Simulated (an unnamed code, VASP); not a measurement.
# AlAs in two plane-wave programs, part 2 of 2

Aim: how closely do two programs agree when they are given the same cell, functional and k mesh? The cell is taken from a series of runs on this material, whose earlier steps may have relaxed, scaled, displaced or heated it; both programs get it as it stands.

VASP 6.6.1 and the unnamed code.

So far: Set-up; VASP: zone-centre phonons, LDA.

### 3. The unnamed code: zone-centre phonons, LDA

Level of this step: the unnamed code beside VASP: Kohn-Sham DFT, plane waves, LDA (unnamed code).

The unnamed code runs on its default PAW (the set named soft_2) files.

The same cell, functional (in two slightly different forms) and mesh now go to the unnamed code, which takes its cutoff from its data sets.

Input file input.yaml:

```yaml
crystal:
  lattice:
    - [0.0, 2.7861128135, 2.7861128135]
    - [2.7861128135, 0.0, 2.7861128135]
    - [2.7861128135, 2.7861128135, 0.0]
  atoms:
    - { symbol: Al, position: [0.0, 0.0, 0.0] }
    - { symbol: As, position: [0.25, 0.25, 0.25] }
kpoints:
  mp_grid: { grid: [8, 8, 8] }
hamiltonian:
  xc: lda
scf:
  occupations: { method: fixed }
output:
  eigenvalues: true
phonons:
  method: dfpt
  dielectric: true
  rigid_motions: translations
  qmesh: [4, 4, 4]
  temperatures: { t_max: 1000, t_step: 50 }
  qpath:
    path:
      - [[0.0, 0.0, 0.0], [-0.5, -0.5, 0.0], [-0.375, -0.375, 0.25]]
      - [[-0.375, 0.0, 0.375], [0.0, 0.0, 0.0], [0.0, 0.0, 0.5], [-0.5, -0.25, 0.25], [-0.5, -0.5, 0.0]]
    npoints: 10
```

Started as:

```sh
$ dft run input.yaml --threads 4 --pin off --max-ram 16384MiB --backend cpu --events-out ev --progress --plain --runs-dir out
```

Numbers of over 12 decimals in the logs are rounded to 6 here.

What it wrote:

```text
Warning: phonons: the dynamical matrix that this run interpolates holds no multipole term above the dipole-dipole one, and a site of this crystal is no centre of inversion, so its interpolated transverse optical and acoustic branches and sound speeds can stay off near Gamma, and the density of states and the thermodynamics with them. What a run solves at a wave vector of phonons.qpoints, Gamma apart, where the deck admits one, is free of this, and under fd what a larger phonons.supercell samples
Engine: dft, aarch64-unknown-linux-gnu
Pseudopotentials: kind: paw
Pseudopotential: Al, paw, valence charge 3, recommended cutoff 420 eV (normal), Al.paw
Pseudopotential: As, paw, valence charge 15, recommended cutoff 420 eV (normal), As.paw
Functional definition: SPW92
  exchange = slater_x
  correlation = pw_c
Crystal: 2 atoms, lattice volume = 43.254 Å³
Basis set: ecut = 420 eV, 869 PW (Γ), exchange–correlation on 54×54×54 points (8 copies of the dense FFT grid, shifted against one another)
Bands: 13, of which v1, the nominal top of the filled ones, is band 9 counted from 1 (8 counted from 0)
Symmetry: 24 space group operations
k-points: 95 of 512 (irreducible under 4 space group operations, time reversal used)
Non-local potential: Al, projectors of the file, l = 0: 2, l = 1: 2, l = 2: 1
Non-local potential: As, projectors of the file, l = 0: 2, l = 1: 2, l = 2: 3, l = 3: 1
PAW form: soft (Blöchl's): semilocal exchange-correlation on the pseudo side does not see the compensation charge
PAW frozen core: Al, regenerated for the run's functional, and the local potential with it (the file was generated under x = pbe(κ = 0.804, μ = 0.219515), c = pbe(β = 0.066725))
PAW frozen core: As, regenerated for the run's functional, and the local potential with it (the file was generated under x = pbe(κ = 0.804, μ = 0.219515), c = pbe(β = 0.066725))
PAW one-centre angular grid: Al, 110 points (default); XC on 64 Gauss nodes
PAW one-centre angular grid: As, 590 points (default); XC on 64 Gauss nodes
Initial density: superposition of atomic densities (neutral atoms: chi_scale 0, normalization atom), corrected by the library's trained network
Initial wavefunctions: pseudopotential atomic-orbital guess
Functional: x = slater, c = lda
SCF iter   1: F=—  HF=-5287.481116 eV  |F-HF|=—  |Δ(HF+E_count)|=         —  Δρ=3.95e-3  dr2=3.33e-3  ethr=1.77e-3  ⟨swp⟩=4.8  Hψ=6384  notcnv=0  defer=170
preconditioner: auto → none  [insulator: Δε(μ)=1.267 eV  Ē_g=10.113 eV  n_scr=14 (ndim 8)  ℏωp=16.0 eV  f_vac=0.002  ε∞_Penn≈3.5]
SCF iter   2: F=—  HF=-5287.480098 eV  |F-HF|=—  |Δ(HF+E_count)|=   1.02e-3  Δρ=1.98e-3  dr2=7.60e-4  ethr=1.85e-5  ⟨swp⟩=2.0  Hψ=2257  notcnv=0  defer=180
SCF iter   3: F=—  HF=-5287.479993 eV  |F-HF|=—  |Δ(HF+E_count)|=   1.05e-4  Δρ=1.54e-4  dr2=1.24e-5  ethr=4.22e-6  ⟨swp⟩=2.0  Hψ=1403  notcnv=0  defer=177
SCF iter   4: F=—  HF=-5287.479990 eV  |F-HF|=—  |Δ(HF+E_count)|=   3.19e-6  Δρ=1.98e-5  dr2=1.63e-7  ethr=6.91e-8  ⟨swp⟩=2.7  Hψ=1988  notcnv=0  defer=2
SCF iter   5: F=—  HF=-5287.479989 eV  |F-HF|=—  |Δ(HF+E_count)|=   3.12e-7  Δρ=7.46e-6  dr2=1.27e-8  ethr=9.03e-10  ⟨swp⟩=2.0  Hψ=1604  notcnv=0
SCF iter   6: F=—  HF=-5287.479989 eV  |F-HF|=—  |Δ(HF+E_count)|=  5.27e-10  Δρ=2.57e-6  dr2=2.28e-9  ethr=7.05e-11  ⟨swp⟩=2.0  Hψ=2090  notcnv=0
SCF iter   7: F=—  HF=-5287.479989 eV  |F-HF|=—  |Δ(HF+E_count)|=   3.08e-9  Δρ=5.25e-7  dr2=8.59e-11  ethr=1.00e-12  ⟨swp⟩=5.7  Hψ=7763  notcnv=0
SCF iter   8: F=-5287.479989 eV  HF=-5287.479989 eV  |F-HF|=5.46e-12  |Δ(HF+E_count)|=  8.28e-11  Δρ=8.72e-8  dr2=2.04e-12  ethr=1.00e-12  ⟨swp⟩=5.3  Hψ=4919  notcnv=0
SCF 1 converged in 8 iterations: F = -5287.479989 eV  dr2 = 2.04e-12
  greatest PAW one-centre occupation: 0.999 electrons in one spin orbital (limit 2), on the As atom at site 1 (counted from 0), in its partial waves of l = 2
DFPT response loops at Γ: preconditioner auto → none (the input reference at scf.mixing.eps_inf says where Resta's filter doesn't serve); β = 0.50; Broyden in place of MSR1
── the response to a field inside a basis, on 8×8×8 k-points: an SCF that follows is theirs, and a resumed run solves both again ──
Bands: 10, of which v1, the nominal top of the filled ones, is band 9 counted from 1 (8 counted from 0)
k-points: 60 of 512 (irreducible under 6 space group operations, time reversal used)
Initial density: handed on by an earlier stage of this run
Initial wavefunctions: pseudopotential atomic-orbital guess (no wavefunctions were taken with the density)
Eigensolver: Dense (60 Hₖ)
SCF iter   1: F=—  HF=-5287.480245 eV  |F-HF|=—  |Δ(HF+E_count)|=         —  Δρ=9.74e-5  dr2=3.75e-6  ethr=1.00e-1
preconditioner: auto → none  [insulator: Δε(μ)=1.481 eV  Ē_g=7.837 eV  n_scr=14 (ndim 8)  ℏωp=16.0 eV  f_vac=0.001  ε∞_Penn≈5.2]
SCF iter   2: F=—  HF=-5287.480243 eV  |F-HF|=—  |Δ(HF+E_count)|=   1.96e-6  Δρ=4.94e-5  dr2=6.43e-7  ethr=2.08e-8
SCF iter   3: F=—  HF=-5287.480243 eV  |F-HF|=—  |Δ(HF+E_count)|=   7.70e-8  Δρ=1.88e-5  dr2=9.40e-8  ethr=3.57e-9
SCF iter   4: F=-5287.480243 eV  HF=-5287.480243 eV  |F-HF|=1.06e-10  |Δ(HF+E_count)|=   1.10e-8  Δρ=8.73e-7  dr2=1.57e-10  ethr=5.22e-10
SCF 1 converged in 4 iterations: F = -5287.480243 eV  dr2 = 1.57e-10
[...]
Internal energy: -5287.479989 eV  (E = F + TS)
E sigma→0 (E₀):  -5287.479989 eV
Fermi energy:    6.648393 eV
--- Per-component energies (eV) ---
  E_band       = -263.932362
  E_kinetic    = 128.742362
  E_local      = -2085.675757  (includes V_loc(G=0)·N_el)
  E_nonlocal   = -653.957851
  E_hartree    = 1117.352773
  E_xc         = -119.072577
  E_vxc        = -109.908865  (∫ρ·V_xc dr)
  E_paw        = -2197.514364  (= ΣΔE_a)
  E_vpaw       = 222.162280  (= ΣTr[D̂ρ^β])
  E_aug_tail   = 0.000004  (compensation charges beyond the density's cutoff)
  E_ewald      = -1479.485526
  E_core_change = 2.130947  (= ΣΔE_core)
  E_smearing   = -0.000000  (= −TS)
  E_closure    = 0.000000  (closes the sum)
  Σ components = -5287.479989   (vs F -5287.479989, Δ=0.00e0)
--- Band table (eV; the first three rows and the last of 95) ---
  k-point 0: bands = [... 5 lower, -5.5310, 6.6484, 6.6484, 6.6484, 8.8740, 10.9986, 10.9986, 10.9986]
  k-point 1: bands = [... 5 lower, -5.3697, 5.1862, 6.4809, 6.4809, 9.5890, 11.2908, 11.2908, 11.4393]
  k-point 2: bands = [... 5 lower, -4.9203, 3.1497, 6.1520, 6.1520, 9.3461, 11.6232, 11.6232, 13.2590]
  k-point 94: bands = [... 5 lower, -3.3930, 1.4321, 3.2765, 3.6600, 10.9222, 12.4471, 12.4681, 12.6937]
--- Phonons (Γ-DFPT): 2 representative perturbations + reference, on 95 of 512 k-points (Σ response iterations 6) ---
  k mesh reduced under 4 symmetry operations, with k and −k counted as one. Each operation leaves every solved perturbation unchanged. A smaller set is not considered because the run solves the response to a homogeneous field
  ASR residual: 7.819e-5 → 0.000e0 eV/Å²; symmetrization residual: 1.983e-6 eV/Å²
  ASR residual per site (eV/Å²): 1.01e-5 7.82e-5
  Γ frequencies (cm⁻¹): 0.00 0.00 0.00 371.34 371.34 371.34
  ε∞ (high-frequency dielectric tensor):
        9.283559     0.000000    -0.000000
        0.000000     9.283559     0.000000
       -0.000000     0.000000     9.283559
  ε⁰ (static dielectric tensor: ions relaxed, cell fixed):
       11.164742     0.000000    -0.000000
        0.000000    11.164742     0.000000
       -0.000000     0.000000    11.164742
  ε⁰ − ε∞ (ionic part):
        1.881183    -0.000000    -0.000000
       -0.000000     1.881183    -0.000000
       -0.000000    -0.000000     1.881183
  softest optical mode at Γ: 371.34 cm⁻¹; the repairs (sum rule, projections) moved no ω² at Γ by more than (0.64 cm⁻¹)²
  Born effective charges Z* (e; rows j = field, columns β = displacement):
    site 0:
         2.12683   -0.00000    0.00000
         0.00000    2.12683    0.00000
        -0.00000    0.00000    2.12683
    site 1:
        -2.12683    0.00000   -0.00000
        -0.00000   -2.12683   -0.00000
         0.00000   -0.00000   -2.12683
  Z* charge neutrality: 2.817e-4 e pre-enforcement
  solved inside a basis spanned on kpoints, on 8×8×8 k-points, its susceptibility summed on 12×12×12: ε∞ is read to err by 2.8e-2, Z* by 1.6e-2 e (field_mesh: kpoints solves on kpoints); Z* is corrected for what the basis lacks
  optical modes at Γ without the LO–TO term, one row a degenerate level:
      ω (cm⁻¹)  modes    IR ((D/Å)²/amu)
        371.34      3            15.7820
  optical modes at Γ + LO–TO along q̂ = [1.0000, 0.0000, 0.0000]:
      ω (cm⁻¹)  modes    IR ((D/Å)²/amu)
        371.34      2            10.5213
        407.23      1             5.2607
  optical modes at Γ + LO–TO along q̂ = [0.0000, 1.0000, 0.0000]:
      ω (cm⁻¹)  modes    IR ((D/Å)²/amu)
        371.34      2            10.5213
        407.23      1             5.2607
  optical modes at Γ + LO–TO along q̂ = [0.0000, 0.0000, 1.0000]:
      ω (cm⁻¹)  modes    IR ((D/Å)²/amu)
        371.34      2            10.5213
        407.23      1             5.2607
--- Phonons (arbitrary-q DFPT): 8 irreducible q on the 4×4×4 mesh ---
  q = [0.0000, 0.0000, 0.0000] (star 1, of the zone-centre solve; hermiticity 3.94e-7, symmetrization 2.40e-13): 0.00 0.00 0.00 371.34 371.34 371.34
  q = [0.0000, 0.0000, 0.2500] (star 8, 2 solved perturbations on 288 of 512 k-point pairs; hermiticity 2.82e-7, symmetrization 1.36e-12): 57.19 57.19 150.14 364.02 364.02 395.84
  q = [0.0000, 0.0000, -0.5000] (star 4, 2 solved perturbations on 150 of 512 k-point pairs; hermiticity 4.12e-7, symmetrization 1.45e-12): 66.59 66.59 214.48 362.83 362.83 381.21
  q = [0.0000, 0.2500, 0.2500] (star 6, 4 solved perturbations in 528 linear systems a pass and spin channel, the states on 164 of 512 k-point pairs; hermiticity 4.50e-7, symmetrization 7.28e-13): 79.68 79.68 153.23 353.61 353.61 403.76
  q = [0.0000, 0.2500, -0.5000] (star 24, 4 solved perturbations in 1600 linear systems a pass and spin channel, the states on 512 of 512 k-point pairs; hermiticity 5.29e-7, symmetrization 7.67e-14): 86.34 122.56 197.25 352.13 352.20 376.20
  q = [0.0000, 0.2500, -0.2500] (star 12, 4 solved perturbations in 904 linear systems a pass and spin channel, the states on 288 of 512 k-point pairs; hermiticity 4.21e-7, symmetrization 1.16e-12): 82.12 122.57 181.50 354.27 356.25 372.50
  q = [0.0000, -0.5000, -0.5000] (star 3, 4 solved perturbations in 308 linear systems a pass and spin channel, the states on 95 of 512 k-point pairs; hermiticity 5.71e-7, symmetrization 2.01e-13): 88.76 88.76 220.31 348.81 348.81 400.40
  q = [0.2500, -0.5000, -0.2500] (star 6, 4 solved perturbations in 502 linear systems a pass and spin channel, the states on 164 of 512 k-point pairs; hermiticity 5.46e-7, symmetrization 1.19e-12): 119.71 128.44 201.90 347.89 352.55 358.46
  sum rule: each row above includes the acoustic sum rule's correction from the zone centre's row sums; it moved no ω² by more than (0.53 cm⁻¹)²
  mesh force constants: q→R imaginary residual 2.05e-18; ASR residual 7.819e-5 → 0.000e0 eV/Å²; symmetrization residual 5.329e-15 eV/Å²
  interpolated dispersion: 63 rows × 6 modes
  density of states and harmonic sums: on the 20×20×20 q-mesh, interpolated from the force constants of a 4×4×4 supercell (with the dipole–dipole term)
  largest difference from the sums on the solved wave vectors: F 9.60e-3 eV, S 1.36e-5 and C_V 4.00e-6 eV/K
  zero-point energy: 0.090691 eV/cell   skipped modes (ω ≤ 0): 3   left out of the sums: 6.25e-5 of the cell's modes: C_V's classical limit lies that fraction below 3 k_B per atom; for a crystal, a wire or a layer, F and S can be off by more, and a phonons.interpolated_qmesh denser along its periods is the remedy for the sampling
[key lines of the parts left out:]
SCF converged after 8 iterations
Free energy (F): -5287.479989 eV
```

Run time: 81 s. Hardware: 4 threads of Arm Neoverse V1, shared host; peak memory 0.95 GiB.

Reading the cycles: dr2 is the Hartree energy of the density residual (eV), the measure of convergence; HF is the Harris–Foulkes estimate of the energy, which meets the free energy F at convergence.

### 4. Differences

Known differences besides the potentials themselves: fixed occupations in the unnamed code, narrow Gaussian smearing in VASP; VASP's run holds the zone centre alone; VASP's response is taken on the typed mesh, the unnamed code refines its own for the field response alone; the data sets hold 18 valence electrons in the unnamed code (on its default PAW (the set named soft_2) files) and 8 in VASP; the cutoff is 420 eV in the unnamed code and 500 eV in VASP; VASP's log shows a relativistic correction to its local exchange, the unnamed code's none. Total energies have different zeros and are not compared.

Compared:

```tsv
quantity	unnamed code	VASP	difference
ε∞ xx	9.28	9.76	-4.87 %
ε∞ yy	9.28	9.76	-4.87 %
ε∞ zz	9.28	9.76	-4.87 %
Born charge of Al1 (mean of the diagonal) (e)	2.13	2.13	0.00
Born charge of As2 (mean of the diagonal) (e)	-2.13	-2.13	0.00
optical mode 1 to 3 (cm⁻¹)	371.3	373.7	-0.64 %
```

Modes are paired by rising frequency, not by their patterns, so a pair may set unlike modes beside each other; they are those without the splitting of longitudinal modes.

### 5. Summary of results

| Item | Value |
| --- | --- |
| r.m.s. difference of the optical zone-centre modes, each program's sorted by frequency (zone-centre phonons, LDA) | 2.4 cm⁻¹ |
| difference in ε∞ xx (zone-centre phonons, LDA) | -4.9 % |

What this shows: The r.m.s. difference of the optical zone-centre modes, each program's sorted by frequency is 2.4 cm⁻¹ (zone-centre phonons, LDA). The data sets hold unlike numbers of valence electrons (18 in the unnamed code and 8 in VASP), so part of the differences may come from the potentials. Among the rows given in per cent, the largest difference of the zone-centre phonons, LDA pair is in ε∞ xx, -4.9 %. Such differences can come from data sets, numerical settings and the points named under the comparisons, not from the functional's error against experiment.

[Lines on the potential files, build, host, timing and source positions are cut from VASP's logs without a mark.]

[Logs are printed without paths, hosts, clocks, repeated set-up lines and the standing remarks that a program may print on its own settings, such as how far it seeks lower states.]

[Hosts, paths, dates, database ids (printed as entryN), source tags and the programs' standing remarks are cut or masked in the printed files.]

[VASP runs that did not converge can be left out without a line of their own.]
